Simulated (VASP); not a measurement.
# CdPd (P4/mmm) in VASP: further runs

The runs below take CdPd through single point, with r2SCAN.

Program: VASP 6.6.1. These are calculated values, not measurements. Logs are shortened: lines on timing, memory, paths and dates and some standing lists are left out, and cuts for length are marked.

## (1) The cell of the first run

It takes space group P4/mmm (No. 123, tetragonal). The conventional cell has a = 2.997 Å, b = 2.997 Å, c = 3.631 Å, α = 90.00°, β = 90.00°, γ = 90.00°. Cd (site symmetry 4/mmm) has 8 Pd at 2.79 Å and 6 Cd at 3.00 to 3.63 Å within 3.7 Å. Within 3.7 Å of Pd (site symmetry 4/mmm) lie 8 Cd at 2.79 Å and 6 Pd at 3.00 to 3.63 Å.

## (2) Single point, r2SCAN (strain -0.0100 x Voigt [1, 1, 0, 0, 0, 0])

Contents of POSCAR:

```
CdPd
1.0
    2.9973240000      0.0000000000      0.0000000000
    0.0000000000      2.9973240000      0.0000000000
    0.0000000000      0.0000000000      3.6310000000
Cd Pd
1 1
Direct
    0.0000000000      0.0000000000      0.0000000000
    0.5000000000      0.5000000000      0.5000000000
```

Contents of INCAR.step1:

```
SYSTEM = CdPd
ALGO     = Normal         ! electronic algorithm
EDIFF    = 1E-4           ! SCF threshold, eV
ENCUT    = 520            ! plane-wave cutoff, eV
GGA      = PE             ! functional
ISMEAR   = 0              ! smearing method
LASPH    = .True.         ! aspherical terms in the spheres
LCHARG   = .False.        ! write CHGCAR
LREAL    = .False.        ! projectors in reciprocal space
LWAVE    = .True.         ! write WAVECAR
NBANDS   = 18             ! bands
NELM     = 100            ! most SCF steps
PREC     = Accurate       ! precision mode
SIGMA    = 0.15           ! smearing width, eV
```

Contents of INCAR.step2:

```
SYSTEM = CdPd
ALGO     = Normal         ! electronic algorithm
EDIFF    = 1E-7           ! SCF threshold, eV
ENCUT    = 520            ! plane-wave cutoff, eV
ISIF     = 2              ! what is computed and relaxed
ISMEAR   = 0              ! smearing method
ISTART   = 1            
LASPH    = .True.         ! aspherical terms in the spheres
LCHARG   = .False.        ! write CHGCAR
LMIXTAU  = .True.       
LREAL    = .False.        ! projectors in reciprocal space
LWAVE    = .False.        ! write WAVECAR
METAGGA  = R2SCAN         ! meta-GGA
NBANDS   = 18             ! bands
NELM     = 100            ! most SCF steps
PREC     = Accurate       ! precision mode
SIGMA    = 0.15           ! smearing width, eV
```

Contents of KPOINTS:

```
k-points
0
Gamma
  16 16 14
  0 0 0
```

Potentials or basis: VASP PAW PBE potentials, release 64 (Cd, Pd).

Run with:

```console
> cat potpaw_PBE.64/Cd/POTCAR potpaw_PBE.64/Pd/POTCAR > POTCAR
> cp INCAR.step1 INCAR
> mpirun -np 1 vasp_std > vasp.out
> cp INCAR.step2 INCAR
> mpirun -np 1 vasp_std > vasp.out
```

OUTCAR:

```text
SYSTEM = CdPd
   EDIFF = 1E-7
   ENCUT = 520
   ISIF = 2
   ISMEAR = 0
   ISTART = 1
   LASPH = .True.
   LREAL = .False.
   METAGGA = R2SCAN
   NELM = 100
   PREC = Accurate

 ion  position               nearest neighbor table
   1  0.000  0.000  0.000-   2 2.79   2 2.79   2 2.79   2 2.79   2 2.79   2 2.79   2 2.79   2 2.79

   2  0.500  0.500  0.500-   1 2.79   1 2.79   1 2.79   1 2.79   1 2.79   1 2.79   1 2.79   1 2.79

  LATTYP: Found a simple tetragonal cell.
 ALAT       =     2.9973240000
 C/A-ratio  =     1.2114139145

  Lattice vectors:

 A1 = (   2.9973240000,   0.0000000000,   0.0000000000)
 A2 = (   0.0000000000,   2.9973240000,   0.0000000000)
 A3 = (   0.0000000000,   0.0000000000,   3.6310000000)

Analysis of symmetry for initial positions (statically):
=====================================================================
 Subroutine PRICEL returns:
 Original cell was already a primitive cell.

 Routine SETGRP: Setting up the symmetry group for a
 simple tetragonal supercell.

 Subroutine GETGRP returns: Found 16 space group operations
 (whereof 16 operations were pure point group operations)
 out of a pool of 16 trial point group operations.

The static configuration has the point symmetry D_4h.

Analysis of symmetry for dynamics (positions and initial velocities):
=====================================================================
 Subroutine PRICEL returns:
 Original cell was already a primitive cell.

 Routine SETGRP: Setting up the symmetry group for a
 simple tetragonal supercell.

 Subroutine GETGRP returns: Found 16 space group operations
 (whereof 16 operations were pure point group operations)
 out of a pool of 16 trial point group operations.

The dynamic configuration has the point symmetry D_4h.

 Subroutine INISYM returns: Found 16 space group operations
 (whereof 16 operations are pure point group operations),
 and found     1 'primitive' translations

----------------------------------------------------------------------------------------

                                     Primitive cell

  volume of cell :      32.6207

  direct lattice vectors                    reciprocal lattice vectors
     2.997324000  0.000000000  0.000000000     0.333630932  0.000000000  0.000000000
     0.000000000  2.997324000  0.000000000     0.000000000  0.333630932  0.000000000
     0.000000000  0.000000000  3.631000000     0.000000000  0.000000000  0.275406224

  length of vectors
     2.997324000  2.997324000  3.631000000     0.333630932  0.333630932  0.275406224

  position of ions in fractional coordinates (direct lattice)
     0.000000000  0.000000000  0.000000000
     0.500000000  0.500000000  0.500000000

  ion indices of the primitive-cell ions
   primitive index   ion index
                 1           1
                 2           2

----------------------------------------------------------------------------------------

 KPOINTS: k-points

Automatic generation of k-mesh.
 Grid dimensions read from file:
 generate k-points for:   16   16   14

 Generating k-lattice:

  Cartesian coordinates                     Fractional coordinates (reciprocal lattice)
     0.020851933  0.000000000  0.000000000     0.062500000  0.000000000  0.000000000
     0.000000000  0.020851933  0.000000000     0.000000000  0.062500000  0.000000000
     0.000000000  0.000000000  0.019671873     0.000000000  0.000000000  0.071428571

  Length of vectors
     0.020851933  0.020851933  0.019671873

  Shift w.r.t. Gamma in fractional coordinates (k-lattice)
     0.000000000  0.000000000  0.000000000

 Subroutine IBZKPT returns following result:
 ===========================================

 Found    360 irreducible k-points:

 Following reciprocal coordinates:
            Coordinates               Weight
  0.000000  0.000000  0.000000      1.000000
  0.062500  0.000000  0.000000      4.000000
  0.125000  0.000000  0.000000      4.000000
  0.187500  0.000000  0.000000      4.000000
  0.250000  0.000000  0.000000      4.000000
  0.312500  0.000000  0.000000      4.000000
[... 16 lines left out ...]
  0.437500  0.125000  0.000000      8.000000
  0.500000  0.125000  0.000000      4.000000
 [... further k-points ...]
   k-points           NKPTS =    360   k-points in BZ     NKDIM =    360   number of bands    NBANDS=     18
   number of dos      NEDOS =    301   number of ions     NIONS =      2
   total plane-waves  NPLWV =  16128
   dimension x,y,z NGX =    24 NGY =   24 NGZ =   28
   dimension x,y,z NGXF=    48 NGYF=   48 NGZF=   56
   ions per type =               1   1
   NGX,Y,Z   is equivalent  to a cutoff of  13.31, 13.31, 12.82 a.u.
   NGXF,Y,Z  is equivalent  to a cutoff of  26.62, 26.62, 25.64 a.u.
 SYSTEM =  CdPd
   PREC   = accura    normal or accurate (medium, high low for compatibility)
   ISTART =      1    job   : 0-new  1-cont  2-samecut
   ICHARG =      0    charge: 1-file 2-atom 10-const
   ISPIN  =      1    spin polarized calculation?
[... 55 lines left out ...]

 val. band max:        6.6249455249   @ k =   0.1875   0.1250   0.3571
 cond. band min:       6.6516688460   @ k =   0.5000   0.5000   0.0000
 fundamental gap:      0.0267233211
 Fermi energy:         6.6425115101

 k-point     1 :       0.0000    0.0000    0.0000
  band No.  band energies     occupation
      1      -3.4291      2.00000
      2      -3.2318      2.00000
      3      -2.4344      2.00000
      4      -2.2880      2.00000
      5      -2.2880      2.00000
      6      -2.0257      2.00000
[... 10 lines left out ...]
     17      22.5227      0.00000
     18      23.7097      0.00000

 k-point     2 :       0.0625    0.0000    0.0000
  band No.  band energies     occupation
      1      -3.4031      2.00000
      2      -3.2014      2.00000
      3      -2.3628      2.00000
      4      -2.3053      2.00000
      5      -2.2812      2.00000
      6      -2.0410      2.00000
[... 10 lines left out ...]
     17      23.0795      0.00000
     18      23.7460      0.00000

 k-point     3 :       0.1250    0.0000    0.0000
  band No.  band energies     occupation
      1      -3.3420      2.00000
      2      -3.1074      2.00000
      3      -2.3544      2.00000
      4      -2.2620      2.00000
      5      -2.1420      2.00000
      6      -2.0842      2.00000
[... 10 lines left out ...]
     17      23.7810      0.00000
     18      24.6840      0.00000

 k-point     4 :       0.1875    0.0000    0.0000
  band No.  band energies     occupation
      1      -3.2705      2.00000
      2      -2.9600      2.00000
      3      -2.4268      2.00000
      4      -2.2328      2.00000
      5      -2.1481      2.00000
      6      -1.7610      2.00000
[... 10 lines left out ...]
     17      23.5593      0.00000
     18      24.1186      0.00000

 k-point     5 :       0.2500    0.0000    0.0000
  band No.  band energies     occupation
      1      -3.1979      2.00000
      2      -2.7888      2.00000
      3      -2.5110      2.00000
      4      -2.2225      2.00000
      5      -2.1980      2.00000
      6      -1.2199      2.00000
[... 10 lines left out ...]
     17      22.8105      0.00000
     18      23.2327      0.00000

 k-point     6 :       0.3125    0.0000    0.0000
  band No.  band energies     occupation
      1      -3.1296      2.00000
      2      -2.6231      2.00000
      3      -2.5937      2.00000
      4      -2.2958      2.00000
      5      -2.1628      2.00000
      6      -0.5385      2.00000
[... 307 lines left out ...]
 k-point    21 :       0.3125    0.1250    0.0000
  band No.  band energies     occupation
      1      -2.9682      2.00000
      2      -2.6230      2.00000
      3      -2.6042      2.00000
      4      -2.4714      2.00000
      5      -2.2726      2.00000
      6      -0.1891      2.00000
[... 10 lines left out ...]
     17      21.8307      0.00000
     18      22.9104      0.00000

 k-point    22 :       0.3750    0.1250    0.0000
  band No.  band energies     occupation
      1      -2.9141      2.00000
      2      -2.6955      2.00000
      3      -2.5458      2.00000
      4      -2.4662      2.00000
      5      -2.2635      2.00000
      6       0.5787      2.00000
[... 10 lines left out ...]
     17      20.4890      0.00000
     18      21.6096      0.00000

 k-point    23 :       0.4375    0.1250    0.0000
  band No.  band energies     occupation
      1      -2.8765      2.00000
      2      -2.7436      2.00000
      3      -2.5933      2.00000
      4      -2.3798      2.00000
      5      -2.2575      2.00000
      6       1.3547      2.00000
[... 10 lines left out ...]
     17      19.5965      0.00000
     18      20.5338      0.00000

 k-point    24 :       0.5000    0.1250    0.0000
  band No.  band energies     occupation
      1      -2.8626      2.00000
      2      -2.7604      2.00000
      3      -2.6109      2.00000
      4      -2.3495      2.00000
      5      -2.2555      2.00000
      6       1.8142      2.00000
[... 10 lines left out ...]
     17      18.9165      0.00000
     18      20.0362      0.00000

 [... further k-points ...]

------------------------ aborting loop because EDIFF is reached ----------------------------------------

  FORCE on cell =-STRESS in cart. coord.  units (eV):
  Direction    XX          YY          ZZ          XY          YZ          ZX
  --------------------------------------------------------------------------------------
  -------------------------------------------------------------------------------------
  Total        1.2882319      1.2882319      1.3492606      0.0000000     -0.0000000      0.0000000
  in kB       63.2719172     63.2719172     66.2693643      0.0000000     -0.0000000      0.0000000
  external PRESSURE =      64.2710662 kB  Pullay stress =       0.0000000 kB

 VOLUME and BASIS-vectors are now :
 -----------------------------------------------------------------------------
  energy-cutoff  :      520.00
  volume of cell :       32.62
      direct lattice vectors                 reciprocal lattice vectors
     2.997324000  0.000000000  0.000000000     0.333630932  0.000000000  0.000000000
     0.000000000  2.997324000  0.000000000     0.000000000  0.333630932  0.000000000
     0.000000000  0.000000000  3.631000000     0.000000000  0.000000000  0.275406224

 POSITION                                       TOTAL-FORCE (eV/Angst)
 -----------------------------------------------------------------------------------
      0.00000      0.00000      0.00000         0.000000      0.000000      0.000000
      1.49866      1.49866      1.81550         0.000000      0.000000      0.000000
 -----------------------------------------------------------------------------------
    total drift:                                0.000000      0.000000     -0.000000

  FREE ENERGIE OF THE ION-ELECTRON SYSTEM (eV)
  ---------------------------------------------------
  free  energy   TOTEN  =       -43.9130138821 eV

  energy  without entropy=      -43.9077448976  energy(sigma->0) =      -43.91037939
```

It took 5.2 min on 1 thread of AMD EPYC 9R45 (Zen 5), shared host; peak memory 0.3 GiB.

Results:

```
Free energy            : -43.9130 eV
Pressure               : 6.4 GPa
Band gap on the k mesh : zero (bands 11 and 12 overlap by 6.25 eV)
```

Stress tensor (GPa, compression positive):
```
6.33 0.00 0.00
0.00 6.33 0.00
0.00 0.00 6.63
```

Caveat: the cell differs from its parent crystal (strain -0.0100 x Voigt [1, 1, 0, 0, 0, 0]); the cell stands under pressure; the PAW data sets were made with another functional, which shifts forces and pressure a little.

## (3) Single point, r2SCAN (strain +0.0100 x Voigt [1, 1, 0, 0, 0, 0])

Contents of POSCAR:

```
CdPd
1.0
    3.0578760000      0.0000000000      0.0000000000
    0.0000000000      3.0578760000      0.0000000000
    0.0000000000      0.0000000000      3.6310000000
Cd Pd
1 1
Direct
    0.0000000000      0.0000000000      0.0000000000
    0.5000000000      0.5000000000      0.5000000000
```

Contents of INCAR.step1:

```
PREC = Accurate
ENCUT = 520
ISMEAR = 0
SIGMA = 0.15
LREAL = F
LASPH = T
NELM = 100
NBANDS = 18
GGA = PE
ALGO = Normal
EDIFF = 1E-4
LWAVE = T
LCHARG = F
```

Contents of INCAR.step2:

```
PREC = Accurate
ENCUT = 520
EDIFF = 1E-6
ISMEAR = 0
SIGMA = 0.15
LREAL = F
LASPH = T
NELM = 100
ALGO = Normal
ISIF = 2
LWAVE = F
LCHARG = F
METAGGA = R2SCAN
LMIXTAU = T
NBANDS = 18
ISTART = 1
```

Contents of KPOINTS:

```
regular mesh
0
Gamma
  16 16 14
```

Potentials or basis: VASP PAW PBE potentials, release 64 (Cd, Pd).

Run with:

```console
> cat potpaw_PBE.64/Cd/POTCAR potpaw_PBE.64/Pd/POTCAR > POTCAR
> cp INCAR.step1 INCAR
> mpirun -np 1 vasp_std > vasp.out
> cp INCAR.step2 INCAR
> mpirun -np 1 vasp_std > vasp.out
```

It took 4.8 min on 1 thread of AMD EPYC 9R45 (Zen 5), shared host; peak memory 0.3 GiB.

It converged, with:

```yaml
Free_energy: -43.9398 eV
Pressure: 0.6 GPa
Band_gap_on_the_k_mesh: zero (bands 11 and 12 overlap by 5.85 eV)
```

Stress tensor (GPa, compression positive):
```
0.37 0.00 0.00
0.00 0.37 0.00
0.00 0.00 1.16
```

Levels at points of the mesh, in eV from the Fermi level:
| k point | band 8 | band 9 | band 10 | band 11 | band 12 | band 13 | band 14 | band 15 |
| --- | --- | --- | --- | --- | --- | --- | --- | --- |
| (0.00, 0.00, 0.00) | -3.34 | -1.91 | -1.91 | -1.66 | 3.44 | 8.44 | 8.44 | 9.62 |
| (0.50, 0.00, 0.00) | -3.55 | -3.54 | -2.64 | -2.10 | 0.12 | 10.58 | 10.65 | 10.83 |
| (0.50, 0.50, 0.00) | -2.36 | -2.36 | -1.02 | -0.01 | -0.01 | 4.81 | 5.42 | 11.04 |
| (0.00, 0.00, 0.50) | -3.92 | -2.57 | -2.57 | -1.77 | -1.75 | 13.30 | 13.30 | 13.84 |
| (0.50, 0.00, 0.50) | -2.16 | -1.95 | -1.62 | -1.27 | -0.70 | 3.30 | 3.79 | 14.55 |
| (0.50, 0.50, 0.50) | -4.24 | -1.77 | -1.01 | 4.05 | 5.68 | 5.68 | 5.87 | 5.87 |

Caveat: the cell differs from its parent crystal (strain +0.0100 x Voigt [1, 1, 0, 0, 0, 0]); the PAW data sets were made with another functional, which shifts forces and pressure a little.

## (4) Single point, r2SCAN (strain +0.0200 x Voigt [1, 1, 0, 0, 0, 0])

Contents of POSCAR:

```
CdPd
1.0
    3.0881520000      0.0000000000      0.0000000000
    0.0000000000      3.0881520000      0.0000000000
    0.0000000000      0.0000000000      3.6310000000
Cd Pd
1 1
Direct
    0.0000000000      0.0000000000      0.0000000000
    0.5000000000      0.5000000000      0.5000000000
```

Contents of INCAR.step1:

```
  ALGO = Normal
  EDIFF = 1E-4
  ENCUT = 520
  GGA = PE
  ISMEAR = 0
  LASPH = True
  LCHARG = False
  LREAL = False
  LWAVE = True
  NBANDS = 18
  NELM = 100
  PREC = Accurate
  SIGMA = 0.15
```

Contents of INCAR.step2:

```
  ALGO = Normal
  EDIFF = 1E-7
  ENCUT = 520
  ISIF = 2
  ISMEAR = 0
  ISTART = 1
  LASPH = True
  LCHARG = True
  LELF = True
  LMIXTAU = True
  LREAL = False
  LVHAR = True
  LWAVE = False
  METAGGA = R2SCAN
  NBANDS = 18
  NELM = 100
  PREC = Accurate
  SIGMA = 0.15
```

Contents of KPOINTS:

```
k-points
0
Gamma
  16 16 14
```

Run with:

```console
> cat potpaw_PBE.64/Cd/POTCAR potpaw_PBE.64/Pd/POTCAR > POTCAR
> cp INCAR.step1 INCAR
> mpirun -np 1 vasp_std > vasp.out
> cp INCAR.step2 INCAR
> mpirun -np 1 vasp_std > vasp.out
```

Run time: 5.1 min. Hardware: 1 thread of AMD EPYC 9R45 (Zen 5), shared host; peak memory 0.31 GiB.

The run converged. Its results:

| Item | Value |
| --- | --- |
| Free energy | -43.9362 eV |
| Pressure | -1.8 GPa |
| Band gap on the k mesh | zero (bands 11 and 12 overlap by 5.62 eV) |

Stress tensor (GPa, compression positive):
```
-2.07  0.00  0.00
 0.00 -2.07  0.00
 0.00  0.00 -1.22
```

Levels at points of the mesh, in eV from the Fermi level:
```csv
k point,band 7,band 8,band 9,band 10,band 11,band 12,band 13,band 14,band 15,band 16
"(0.00, 0.00, 0.00)",-3.57,-3.26,-1.89,-1.89,-1.65,3.58,8.24,8.24,9.61,14.45
"(0.50, 0.00, 0.00)",-3.56,-3.51,-3.42,-2.60,-2.07,0.07,10.56,10.66,10.75,12.35
"(0.50, 0.50, 0.00)",-2.43,-2.32,-2.32,-1.04,-0.02,-0.02,4.60,5.22,11.00,11.96
"(0.00, 0.00, 0.50)",-5.26,-3.80,-2.53,-2.53,-1.74,-1.68,13.07,13.07,13.64,13.84
"(0.50, 0.00, 0.50)",-3.23,-2.13,-1.93,-1.59,-1.18,-0.65,3.21,3.69,14.41,14.53
"(0.50, 0.50, 0.50)",-4.14,-4.14,-1.72,-1.03,3.90,5.61,5.61,5.82,5.82,6.07
```

Caveat: the cell differs from its parent crystal (strain +0.0200 x Voigt [1, 1, 0, 0, 0, 0]); the PAW data sets were made with another functional, which shifts forces and pressure a little.

## (5) Overview

```csv
cell,gap on the mesh (eV),pressure (GPa)
"a = 2.997, b = 2.997, c = 3.631 Å, 2 atoms",none,6.4
"a = 3.058, b = 3.058, c = 3.631 Å, 2 atoms",none,0.6
"a = 3.088, b = 3.088, c = 3.631 Å, 2 atoms",none,-1.8
```

Alike in all rows: task single point; level r2SCAN; potentials or basis VASP PAW PBE potentials, release 64 (Cd, Pd); no spin polarisation; k mesh 16 × 16 × 14; cutoff (eV) 520; smearing gaussian 0.15 eV.

Caveats: the PAW data sets were made with another functional, which shifts forces and pressure a little; the cell stands under pressure (at least some runs).

Absolute energies hang on the potentials; compare differences alone.

The gap in the log of VASP goes by the Fermi energy; the results here count the filled bands.